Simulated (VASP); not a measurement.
# HfS2 with PBE: from relaxation to properties, part 3 of 7

Aim: relax HfS2 with PBE, compute its properties on that cell and hold them against experiment. The start is a computed cell from the Materials Project.

VASP 6.6.1; PBE; plane waves and PAW (Hf_pv, S).

So far, gap on the k-mesh (eV): 1.28 in steps 2, 3 and 4. The relaxed cell has a = 3.647, c = 6.614 Å (conventional setting).

## Step 5: Band structure (PBE)

The mesh alone shows little of the dispersion and can miss band extrema, so KPOINTS_OPT adds a path through the symmetry points after the self-consistent cycle.

Contents of INCAR:

```
SYSTEM = HfS2
PREC = Accurate
ENCUT = 400
EDIFF = 1E-06
NELM = 100
ISMEAR = 0
SIGMA = 0.05
LREAL = .FALSE.
ALGO = Normal
GGA = PE
NBANDS = 24
LORBIT = 11
LWAVE = .FALSE.
LCHARG = .FALSE.
KPAR = 2
```

Contents of POSCAR:

```
HfS2
1.0
    3.6470469358      0.0000000000      0.0000000000
   -1.8235234679      3.1584352952      0.0000000000
    0.0000000000      0.0000000000      6.6137491155
Hf S
1 2
Direct
    0.0000000000      0.0000000000      0.0000000000
    0.6666666700      0.3333333300      0.7819322639
    0.3333333300      0.6666666700      0.2180677361
```

Contents of KPOINTS:

```
Automatic mesh
0
Gamma
6 6 3
0 0 0
```

Contents of KPOINTS_OPT:

```
Line mode
16
Line-mode
Reciprocal
  0.00000000   0.00000000   0.00000000 GAMMA
  0.50000000   0.00000000   0.00000000 M

  0.50000000   0.00000000   0.00000000 M
  0.33333333   0.33333333   0.00000000 K

  0.33333333   0.33333333   0.00000000 K
  0.00000000   0.00000000   0.00000000 GAMMA

  0.00000000   0.00000000   0.00000000 GAMMA
  0.00000000   0.00000000   0.50000000 A

  0.00000000   0.00000000   0.50000000 A
  0.50000000   0.00000000   0.50000000 L

  0.50000000   0.00000000   0.50000000 L
  0.33333333   0.33333333   0.50000000 H

  0.33333333   0.33333333   0.50000000 H
  0.00000000   0.00000000   0.50000000 A

  0.50000000   0.00000000   0.50000000 L
  0.50000000   0.00000000   0.00000000 M

  0.33333333   0.33333333   0.00000000 K
  0.33333333   0.33333333   0.50000000 H
```

PAW data sets: Hf_pv and S (PBE family, release 64).

Started as:

```
$ mpirun -np 2 vasp_std
```

Output:

```text
[... set-up lines as in an earlier step ...]
 entering main loop
       N       E                     dE             d eps       ncg     rms          rms(c)
DAV:   1     0.786932535707E+02    0.78693E+02   -0.88660E+03   824   0.651E+02
DAV:   2    -0.197459164952E+02   -0.98439E+02   -0.94197E+02  1048   0.175E+02
DAV:   3    -0.247324145592E+02   -0.49865E+01   -0.49649E+01  1056   0.341E+01
DAV:   4    -0.248002415774E+02   -0.67827E-01   -0.67817E-01  1024   0.467E+00
DAV:   5    -0.248016675053E+02   -0.14259E-02   -0.14259E-02  1120   0.643E-01    0.483E+01
DAV:   6    -0.230159172389E+02    0.17858E+01   -0.31349E+00   976   0.757E+00    0.356E+01
DAV:   7    -0.229937097694E+02    0.22207E-01   -0.13761E+00  1000   0.579E+00    0.404E+00
DAV:   8    -0.229207367759E+02    0.72973E-01   -0.28221E-01   968   0.244E+00    0.140E+00
DAV:   9    -0.229166539452E+02    0.40828E-02   -0.28668E-02  1016   0.855E-01    0.758E-01
DAV:  10    -0.229169494050E+02   -0.29546E-03   -0.46637E-03  1024   0.286E-01    0.446E-01
DAV:  11    -0.229170355170E+02   -0.86112E-04   -0.12757E-04  1032   0.628E-02    0.786E-02
DAV:  12    -0.229170513167E+02   -0.15800E-04   -0.31801E-05  1016   0.266E-02    0.179E-02
DAV:  13    -0.229170559523E+02   -0.46356E-05   -0.76837E-06  1064   0.121E-02    0.702E-03
DAV:  14    -0.229170566616E+02   -0.70937E-06   -0.84454E-07   944   0.455E-03
   1 F= -.22917057E+02 E0= -.22917057E+02  d E =-.810758E-20
 Start KPOINTS_OPT (optional k-point list driver)
k-point batch [1-17\144]
       N       E                     dE             ncg
DAV:   1    -0.186295828627E+04   -0.75748E+04      824
DAV:   2    -0.352076484832E+04   -0.16578E+04     1056
DAV:   3    -0.360340020430E+04   -0.82635E+02     1080
DAV:   4    -0.360455078873E+04   -0.11506E+01     1032
DAV:   5    -0.360457569835E+04   -0.24910E-01     1112
DAV:   6    -0.360457643184E+04   -0.73348E-03     1040
DAV:   7    -0.360457645755E+04   -0.25710E-04     1120
DAV:   8    -0.360457645851E+04   -0.96015E-06      760
[...]
k-point batch [137-144\144]
       N       E                     dE             ncg
DAV:   1     0.536212183560E+04   -0.69447E+04      400
DAV:   2     0.462331168775E+04   -0.73881E+03      480
DAV:   3     0.458942514914E+04   -0.33887E+02      520
DAV:   4     0.458897052205E+04   -0.45463E+00      464
DAV:   5     0.458896076535E+04   -0.97567E-02      560
DAV:   6     0.458896052619E+04   -0.23916E-03      464
DAV:   7     0.458896051808E+04   -0.81067E-05      568
DAV:   8     0.458896051783E+04   -0.25130E-06      336
```

Run time: 1.8 min. Hardware: 2 MPI ranks of AMD EPYC 7R43, shared host; peak memory 0.3 GiB; 3.6 min of CPU time.

Parts of OUTCAR (step 5):

```text
   k-points           NKPTS =     17   k-points in BZ     NKDIM =     17   number of bands    NBANDS=     24

   NELECT =      22.0000    total number of electrons

 E-fermi :   2.3214

 k-point     1 :       0.0000    0.0000    0.0000
  band No.  band energies     occupation
    ...
      7      -0.5990      2.00000
      8      -0.5990      2.00000
      9       1.6337      2.00000
     10       2.0103      2.00000
     11       2.0103      2.00000
     12       4.0858      0.00000
     13       4.0858      0.00000
     14       4.7227      0.00000
     15       7.3364      0.00000
     16       7.6874      0.00000
    ...

  Total        0.0089794      0.0089794      0.0163359      0.0000000      0.0000000      0.0000000
  in kB        0.1888406      0.1888406      0.3435521      0.0000000      0.0000000      0.0000000
  external PRESSURE =       0.2404111 kB  Pullay stress =       0.0000000 kB

 POSITION                                       TOTAL-FORCE (eV/Angst)
 -----------------------------------------------------------------------------------
      0.00000      0.00000      0.00000        -0.000000      0.000000     -0.000000
      1.82352      1.05281      5.17150         0.000000     -0.000000      0.005233
     -0.00000      2.10562      1.44225        -0.000000      0.000000     -0.005233
 -----------------------------------------------------------------------------------
    total drift:                                0.000000      0.000000     -0.000000

  FREE ENERGIE OF THE ION-ELECTRON SYSTEM (eV)
  ---------------------------------------------------
  free  energy   TOTEN  =       -22.9170566616 eV

  energy  without entropy=      -22.9170566616  energy(sigma->0) =      -22.91705666

[... 8 parts as in an earlier step ...]

[... 8 further parts left out ...]
```

Spin-orbit coupling is off here; with elements this heavy it splits and shifts levels by tenths of an eV or more.

This step gave:

```yaml
bands: 24
fermi_energy: 2.321 eV
pressure: 0.02404 GPa
least_gap_on_mesh_and_path: 1.247 eV
least_direct_gap_on_mesh_and_path: 2.075 eV
conduction_bottom_at_k: 0.5, 0, 0.5
```

The electronic bands at the labelled points (eV, zero at the valence-band top; v1 is the highest filled band, c1 the lowest empty one):

```csv
point,v4,v3,v2,v1,c1,c2,c3,c4
Γ,-2.61,-0.38,0.00,0.00,2.08,2.08,2.71,5.33
0.47 of the way,-2.37,-2.28,-0.84,-0.32,1.78,3.23,3.49,5.26
M,-2.36,-2.26,-1.46,-1.09,1.36,4.09,4.12,6.34
0.47 of the way,-2.31,-2.19,-1.88,-1.43,2.12,3.86,3.93,5.68
K,-3.35,-1.88,-1.88,-1.66,2.73,3.72,3.72,5.78
0.47 of the way,-2.81,-2.18,-1.63,-0.55,2.38,2.85,4.13,4.96
Γ,-2.61,-0.38,0.00,0.00,2.08,2.08,2.71,5.33
0.47 of the way,-2.61,-0.78,-0.01,-0.01,2.07,2.07,2.84,5.73
A,-2.60,-1.27,-0.03,-0.03,2.07,2.07,2.94,5.79
0.47 of the way,-2.38,-2.13,-0.84,-0.62,1.72,3.24,3.78,4.92
L,-2.40,-2.22,-1.06,-1.03,1.25,4.09,4.15,6.03
0.47 of the way,-2.32,-2.24,-1.77,-1.20,1.97,3.88,3.93,5.66
H,-3.41,-1.82,-1.77,-1.77,2.81,3.54,3.54,6.11
0.47 of the way,-2.53,-2.05,-1.66,-0.67,2.49,2.62,4.19,5.17
A,-2.60,-1.27,-0.03,-0.03,2.07,2.07,2.94,5.79
jump to L,-2.40,-2.22,-1.06,-1.03,1.25,4.09,4.15,6.03
0.47 of the way,-2.38,-2.24,-1.23,-1.05,1.30,4.09,4.14,6.03
M,-2.36,-2.26,-1.46,-1.09,1.36,4.09,4.12,6.34
jump to K,-3.35,-1.88,-1.88,-1.66,2.73,3.72,3.72,5.78
0.47 of the way,-3.38,-1.83,-1.83,-1.73,2.77,3.63,3.63,5.92
H,-3.41,-1.82,-1.77,-1.77,2.81,3.54,3.54,6.11
```

Of the projections kept (Hf, S), the largest for each band there; the rest of the weight can lie on other orbitals:

```csv
point,v4,v3,v2,v1,c1,c2,c3,c4
Γ,S 0.54,S 0.98,S 0.93,S 0.93,Hf 0.98,Hf 0.98,Hf 0.89,S 0.68
M,S 0.59,S 0.65,S 0.86,S 0.82,Hf 0.80,Hf 1.00,Hf 0.97,Hf 0.72
K,S 0.62,S 0.73,S 0.73,S 0.77,Hf 0.99,Hf 0.80,Hf 0.80,Hf 0.88
Γ,S 0.54,S 0.98,S 0.93,S 0.93,Hf 0.98,Hf 0.98,Hf 0.89,S 0.68
A,S 0.53,S 0.97,S 0.93,S 0.93,Hf 0.98,Hf 0.98,Hf 0.83,Hf 0.63
L,S 0.59,S 0.66,S 0.86,S 0.82,Hf 0.84,Hf 1.00,Hf 0.98,Hf 0.62
```

The path lowers the gap by 0.03 eV against the mesh alone, so a band edge lies off the mesh.

## Step 6: Density of states (PBE)

Here the states are counted by energy and projected on the atoms. The mesh is finer than in the run before.

Edit INCAR of step 5 so:

```diff
@@ -5,3 +5,3 @@
 NELM = 100
-ISMEAR = 0
+ISMEAR = -5
 SIGMA = 0.05
@@ -15 +15,2 @@
 KPAR = 2
+NEDOS = 2001
```

POSCAR is that of step 5.

Contents of KPOINTS:

```
Automatic mesh
0
Gamma
9 9 5
0 0 0
```

Started as:

```
$ mpirun -np 2 vasp_std
```

Output:

```text
[... set-up lines as in an earlier step ...]
 entering main loop
       N       E                     dE             d eps       ncg     rms          rms(c)
DAV:   1     0.829490623179E+02    0.82949E+02   -0.87977E+03  2416   0.649E+02
DAV:   2    -0.193766662058E+02   -0.10233E+03   -0.98310E+02  3056   0.179E+02
DAV:   3    -0.247317813881E+02   -0.53551E+01   -0.53293E+01  3248   0.349E+01
DAV:   4    -0.248025869300E+02   -0.70806E-01   -0.70795E-01  2968   0.474E+00
DAV:   5    -0.248041271088E+02   -0.15402E-02   -0.15402E-02  3368   0.668E-01    0.483E+01
DAV:   6    -0.230241306832E+02    0.17800E+01   -0.31336E+00  2816   0.756E+00    0.356E+01
DAV:   7    -0.230009978539E+02    0.23133E-01   -0.13554E+00  2944   0.574E+00    0.403E+00
DAV:   8    -0.229305445685E+02    0.70453E-01   -0.27751E-01  2832   0.241E+00    0.140E+00
DAV:   9    -0.229262834017E+02    0.42612E-02   -0.26532E-02  3136   0.842E-01    0.747E-01
DAV:  10    -0.229265869199E+02   -0.30352E-03   -0.48824E-03  3024   0.290E-01    0.448E-01
DAV:  11    -0.229266711893E+02   -0.84269E-04   -0.12460E-04  3128   0.627E-02    0.780E-02
DAV:  12    -0.229266874426E+02   -0.16253E-04   -0.32583E-05  2960   0.269E-02    0.175E-02
DAV:  13    -0.229266921214E+02   -0.46788E-05   -0.76790E-06  3144   0.120E-02    0.664E-03
DAV:  14    -0.229266928355E+02   -0.71406E-06   -0.92796E-07  2848   0.473E-03
   1 F= -.22926693E+02 E0= -.22926693E+02  d E =0.000000E+00
```

The job ended after 47 s (2 MPI ranks; peak memory 0.33 GiB).

Parts of OUTCAR (step 6):

```text
   k-points           NKPTS =     50   k-points in BZ     NKDIM =     50   number of bands    NBANDS=     24

   NELECT =      22.0000    total number of electrons

 E-fermi :   2.0113

 k-point     1 :       0.0000    0.0000    0.0000
  band No.  band energies     occupation
    ...
      7      -0.6005      2.00000
      8      -0.6005      2.00000
      9       1.6301      2.00000
     10       2.0061      2.00000
     11       2.0061      2.00000
     12       4.0890      0.00000
     13       4.0890      0.00000
     14       4.7262      0.00000
     15       7.3344      0.00000
     16       7.6874      0.00000
    ...

  Total       -0.0445478     -0.0445478      0.0396534      0.0000000     -0.0000000      0.0000000
  in kB       -0.9368624     -0.9368624      0.8339316      0.0000000     -0.0000000      0.0000000
  external PRESSURE =      -0.3465977 kB  Pullay stress =       0.0000000 kB

 POSITION                                       TOTAL-FORCE (eV/Angst)
 -----------------------------------------------------------------------------------
      0.00000      0.00000      0.00000        -0.000000      0.000000      0.000000
      1.82352      1.05281      5.17150         0.000000     -0.000000     -0.002894
     -0.00000      2.10562      1.44225        -0.000000      0.000000      0.002894
 -----------------------------------------------------------------------------------
    total drift:                                0.000000      0.000000     -0.000000

  FREE ENERGIE OF THE ION-ELECTRON SYSTEM (eV)
  ---------------------------------------------------
  free  energy   TOTEN  =       -22.9266928355 eV

  energy  without entropy=      -22.9266928355  energy(sigma->0) =      -22.92669284

[... 6 parts as in an earlier step ...]

[... 10 further parts left out ...]
```

Numbers from this step:

* irreducible k-points: 50
* free energy (TOTEN): -22.93 eV
* Fermi energy: 2.011 eV
* pressure: -0.03466 GPa
* conduction bottom at k: 0, 0.4444, 0.4
* gap on the k-mesh: 1.276 eV
* least direct gap on the k-mesh: 2.083 eV

The density of states has structure finer than the step of the table below, so its rows give means over 1 eV, whole bins alone (the curve runs from -12.0 to 8.37 eV). Peaks (eV: height): total -11.4: 15.8, -11.3: 12.1, -2.5: 7.61, 4.1: 8.66; S p -2.5: 2.91, -2.4: 2.63, -2.2: 2.93, -2.1: 2.89; Hf d -2.5: 1.71, 2.5: 1.78, 4.1: 6.18, 5.6: 2.04; S s -11.7: 3.83, -11.4: 10.4, -11.3: 7.96.

States under -12.0 eV and over 8.4 eV are left out. Density of states against energy, zero at the valence-band top; means over each step; values in states/eV/cell:

```csv
energy (eV),total,S p,Hf d,S s
-11,2.62,0.00880,0.0649,1.72
-10,0,0,0,0
-9,0,0,0,0
-8,0,0,0,0
-7,0,0,0,0
-6,0,0,0,0
-5,0.131,0.0391,0.0105,0.00153
-4,1.82,0.565,0.148,0.0543
-3,3.00,1.08,0.427,0.0218
-2,3.84,1.55,0.597,0.0357
-1,2.84,1.38,0.142,0.0184
0,0.467,0.257,0.0114,9.2e-4
1,0.123,0.0127,0.0573,0.00106
2,1.73,0.158,0.907,0.00960
3,1.49,0.172,0.841,0.00321
4,2.49,0.170,1.70,0.00427
5,1.25,0.113,0.568,0.0520
6,2.44,0.274,1.05,0.0734
7,1.94,0.188,0.385,0.102
```

The gap on this mesh is 1.28 eV. In the top eV of the valence band the largest shares in the PAW spheres are S p 52 %. The rest lies in smaller channels or between the spheres.

[end of part 3 of 7]

[Lines on the potential files, build, host, timing and source positions are cut from VASP's logs without a mark.]

[Logs are printed without paths, hosts, clocks, repeated set-up lines and the standing remarks that a program may print on its own settings, such as how far it seeks lower states.]

[Hosts, paths, dates, database ids (printed as entryN), source tags and the programs' standing remarks are cut or masked in the printed files.]

[A measured line is paired with the nearest computed mode of its activity, which favours agreement.]

[In band tables of VASP the shares of atoms and orbitals are scaled to a sum of 1 inside the atoms' spheres.]
